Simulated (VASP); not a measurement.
# LaAg (Pm-3m) in VASP: single point with r2SCAN

Aim: the single point of LaAg with r2SCAN.

Everything below comes from runs of VASP 6.6.1. Logs are shortened: lines on timing, memory, paths and dates and some standing lists are left out, and cuts for length are marked.

**1. The cell of the first run**

Symmetry: Pm-3m, No. 221, cubic system. The conventional cell has a = 3.854 Å, b = 3.854 Å, c = 3.854 Å, α = 90.00°, β = 90.00°, γ = 90.00°. Within 4.4 Å of La (site symmetry m-3m) lie 8 Ag at 3.34 Å and 6 La at 3.85 Å. Within 4.4 Å of Ag (site symmetry m-3m) lie 8 La at 3.34 Å and 6 Ag at 3.85 Å.

**2. Single point, r2SCAN**

POSCAR reads:

```
LaAg
1.0
    3.8543620000      0.0000000000      0.0000000000
    0.0000000000      3.8543620000      0.0000000000
    0.0000000000      0.0000000000      3.8543620000
La Ag
1 1
Direct
    0.5000000000      0.5000000000      0.5000000000
    0.0000000000      0.0000000000      0.0000000000
```

INCAR.step1 reads:

```
PREC = Accurate
ENCUT = 520
ISMEAR = -1
SIGMA = 0.1
LREAL = False
LASPH = True
NELM = 80
NBANDS = 18
GGA = PE
ALGO = Normal
EDIFF = 1E-4
LWAVE = True
LCHARG = False
```

INCAR.step2 reads:

```
PREC = Accurate
ENCUT = 520
EDIFF = 1E-7
ISMEAR = -1
SIGMA = 0.1
LREAL = False
LASPH = True
NELM = 80
ALGO = Normal
ISIF = 2
LWAVE = False
LCHARG = True
METAGGA = R2SCAN
LMIXTAU = True
LELF = True
LVHAR = True
NBANDS = 18
ISTART = 1
```

KPOINTS reads:

```
Automatic mesh
0
Gamma
  9 9 9
```

Potentials or basis: VASP PAW PBE potentials, release 64 (La, Ag).

The run is started by

```bash
$ cat potpaw_PBE.64/La/POTCAR potpaw_PBE.64/Ag/POTCAR > POTCAR
$ cp INCAR.step1 INCAR
$ mpirun -np 1 vasp_std > vasp.out
$ cp INCAR.step2 INCAR
$ mpirun -np 1 vasp_std > vasp.out
```

OUTCAR:

```text
PREC = Accurate
   ENCUT = 520
   EDIFF = 1E-7
   ISMEAR = -1
   LREAL = False
   LASPH = True
   NELM = 80
   ISIF = 2
   METAGGA = R2SCAN
   ISTART = 1

 ion  position               nearest neighbor table
   1  0.500  0.500  0.500-   2 3.34   2 3.34   2 3.34   2 3.34   2 3.34   2 3.34   2 3.34   2 3.34

   2  0.000  0.000  0.000-   1 3.34   1 3.34   1 3.34   1 3.34   1 3.34   1 3.34   1 3.34   1 3.34

  LATTYP: Found a simple cubic cell.
 ALAT       =     3.8543620000

  Lattice vectors:

 A1 = (   3.8543620000,   0.0000000000,   0.0000000000)
 A2 = (   0.0000000000,   3.8543620000,   0.0000000000)
 A3 = (   0.0000000000,   0.0000000000,   3.8543620000)

Analysis of symmetry for initial positions (statically):
=====================================================================
 Subroutine PRICEL returns:
 Original cell was already a primitive cell.

 Routine SETGRP: Setting up the symmetry group for a
 simple cubic supercell.

 Subroutine GETGRP returns: Found 48 space group operations
 (whereof 48 operations were pure point group operations)
 out of a pool of 48 trial point group operations.

The static configuration has the point symmetry O_h .

Analysis of symmetry for dynamics (positions and initial velocities):
=====================================================================
 Subroutine PRICEL returns:
 Original cell was already a primitive cell.

 Routine SETGRP: Setting up the symmetry group for a
 simple cubic supercell.

 Subroutine GETGRP returns: Found 48 space group operations
 (whereof 48 operations were pure point group operations)
 out of a pool of 48 trial point group operations.

The dynamic configuration has the point symmetry O_h .

 Subroutine INISYM returns: Found 48 space group operations
 (whereof 48 operations are pure point group operations),
 and found     1 'primitive' translations

----------------------------------------------------------------------------------------

                                     Primitive cell

  volume of cell :      57.2608

  direct lattice vectors                    reciprocal lattice vectors
     3.854362000  0.000000000  0.000000000     0.259446310  0.000000000  0.000000000
     0.000000000  3.854362000  0.000000000     0.000000000  0.259446310  0.000000000
     0.000000000  0.000000000  3.854362000     0.000000000  0.000000000  0.259446310
[... 74 lines left out ...]
 SYSTEM =  unknown system
   PREC   = accura    normal or accurate (medium, high low for compatibility)
   ISTART =      1    job   : 0-new  1-cont  2-samecut
   ICHARG =      0    charge: 1-file 2-atom 10-const
   ISPIN  =      1    spin polarized calculation?
   LNONCOLLINEAR =      F non collinear calculations
   LSORBIT =      F    spin-orbit coupling
   LASPH  =      T    aspherical Exc in radial PAW
   ENCUT  =  520.0 eV  38.22 Ry    6.18 a.u.   7.17  7.17  7.17*2*pi/ulx,y,z
   NELM   =     80;   NELMIN=  2; NELMDL=  0     # of ELM steps
   EDIFF  = 0.1E-06   stopping-criterion for ELM
   LREAL  =      F    real-space projection
   EDIFFG = 0.1E-05   stopping-criterion for IOM
   NSW    =      0    number of steps for IOM
   IBRION =     -1    ionic relax: 0-MD 1-quasi-New 2-CG
   NFREE  =      0    steps in history (QN), initial steepest desc. (CG)
   ISIF   =      2    stress and relaxation
   ISYM   =      2    0-nonsym 1-usesym 2-fastsym
   POTIM  = 0.5000    time-step for ionic-motion
   TEBEG  =    0.0;   TEEND  =   0.0 temperature during run
   PSTRESS=    0.0 pullay stress
   NELECT =      22.0000    total number of electrons
   NUPDOWN=      -1.0000    fix difference up-down
   EMIN   =  10.00;   EMAX   =-10.00  energy-range for DOS
   EFERMI =   0.00;   METHOD = LEGACY
   ISMEAR =    -1;   SIGMA  =   0.10  broadening in eV -4-tet -1-fermi 0-gaus
   EFERMI_NEDOS =   21; number of points for ismear=-14 and -15
   IALGO  =     38    algorithm
   IMIX   =      4    mixing-type and parameters
     AMIX     =   0.40;   BMIX     =  1.00
     AMIX_MAG =   1.60;   BMIX_MAG =  1.00
  volume/ion in A,a.u.               =      28.63       193.21
  Fermi-wavevector in a.u.,A,eV,Ry     =   1.190136  2.249031 19.271611  1.416423
  Thomas-Fermi vector in A             =   2.326227
   LORBIT       =      0    0 simple, 1 ext, 2 COOP (PROOUT), +10 PAW based schemes
   METAGGA = R2SCAN    functional components
   LHFCALC =     F    Hartree Fock is set to
   AEXX    =    0.0000 exact exchange contribution
   IVDW    =     0    specifies the selected vdW correction
   LEPSILON=     F    determine dielectric tensor
   LRPA    =     F    only Hartree local field effects (RPA)
 non-spin polarized calculation
  energy-cutoff  :      520.00
  volume of cell :       57.26
 maximum number of plane-waves:      1562
 NGX is ok and might be reduce to    30
   NGX = 15   NGY = 15   NGZ = 15

 number of electron      21.9999999 magnetization

 Free energy of the ion-electron system (eV)
  ---------------------------------------------------
  ext. energy  EPLUGINS =         0.00000000
  ---------------------------------------------------
  free energy    TOTEN  =       -51.66474788 eV

  energy without entropy =      -51.61344575  energy(sigma->0) =      -51.63909681

 E-fermi :   7.7412     XC(G=0): -10.8258

 val. band max:        7.7354775097   @ k =   0.4444   0.2222   0.2222
 cond. band min:       7.7467242934   @ k =   0.3333   0.3333   0.2222
 fundamental gap:      0.0112467837
 Fermi energy:         7.7412476436

 k-point     1 :       0.0000    0.0000    0.0000
  band No.  band energies     occupation
      1     -26.7777      2.00000
      2      -9.7436      2.00000
      3      -9.7436      2.00000
      4      -9.7436      2.00000
      5       2.3490      2.00000
      6       2.3490      2.00000
[... 481 lines left out ...]
      5       2.5638      2.00000
      6       2.5813      2.00000
[... 10 lines left out ...]
     17       9.7008      0.00000
     18       9.7743      0.00000

 [... further k-points ...]
[... 5 lines left out ...]
  --------------------------------------------------------------------------------------
  -------------------------------------------------------------------------------------
  Total       -0.5840459     -0.5840459     -0.5840459     -0.0000000     -0.0000000     -0.0000000
  in kB      -16.3418074    -16.3418074    -16.3418074     -0.0000000     -0.0000000     -0.0000000
  external PRESSURE =     -16.3418074 kB  Pullay stress =       0.0000000 kB

 VOLUME and BASIS-vectors are now :
 -----------------------------------------------------------------------------
  energy-cutoff  :      520.00
  volume of cell :       57.26
      direct lattice vectors                 reciprocal lattice vectors
     3.854362000  0.000000000  0.000000000     0.259446310  0.000000000  0.000000000
     0.000000000  3.854362000  0.000000000     0.000000000  0.259446310  0.000000000
     0.000000000  0.000000000  3.854362000     0.000000000  0.000000000  0.259446310

 POSITION                                       TOTAL-FORCE (eV/Angst)
 -----------------------------------------------------------------------------------
      1.92718      1.92718      1.92718         0.000000      0.000000      0.000000
      0.00000      0.00000      0.00000         0.000000      0.000000      0.000000
 -----------------------------------------------------------------------------------
    total drift:                               -0.000000     -0.000000     -0.000000

  FREE ENERGIE OF THE ION-ELECTRON SYSTEM (eV)
  ---------------------------------------------------
  free  energy   TOTEN  =       -51.6647478789 eV

  energy  without entropy=      -51.6134457480  energy(sigma->0) =      -51.63909681
```

Run time: 1.9 min. Hardware: 1 thread of Intel Xeon 6975P-C (Granite Rapids), shared host; peak memory 0.2 GiB.

Results:

```
Free energy            : -51.6647 eV
Pressure               : -1.6 GPa
Band gap on the k mesh : zero (band 11 reaches 8.27 eV, above the bottom of band 12 at 6.19 eV)
```

Levels at points of the mesh, in eV from the Fermi level:
```tsv
k point	band 8	band 9	band 10	band 11	band 12	band 13	band 14	band 15
(0.00, 0.00, 0.00)	-4.80	-4.80	-4.80	0.28	0.28	1.69	1.69	1.69
```

Caveat: the PAW data sets were made with another functional, which shifts forces and pressure a little; spin-orbit coupling is left out, which moves the levels of the heavy elements.
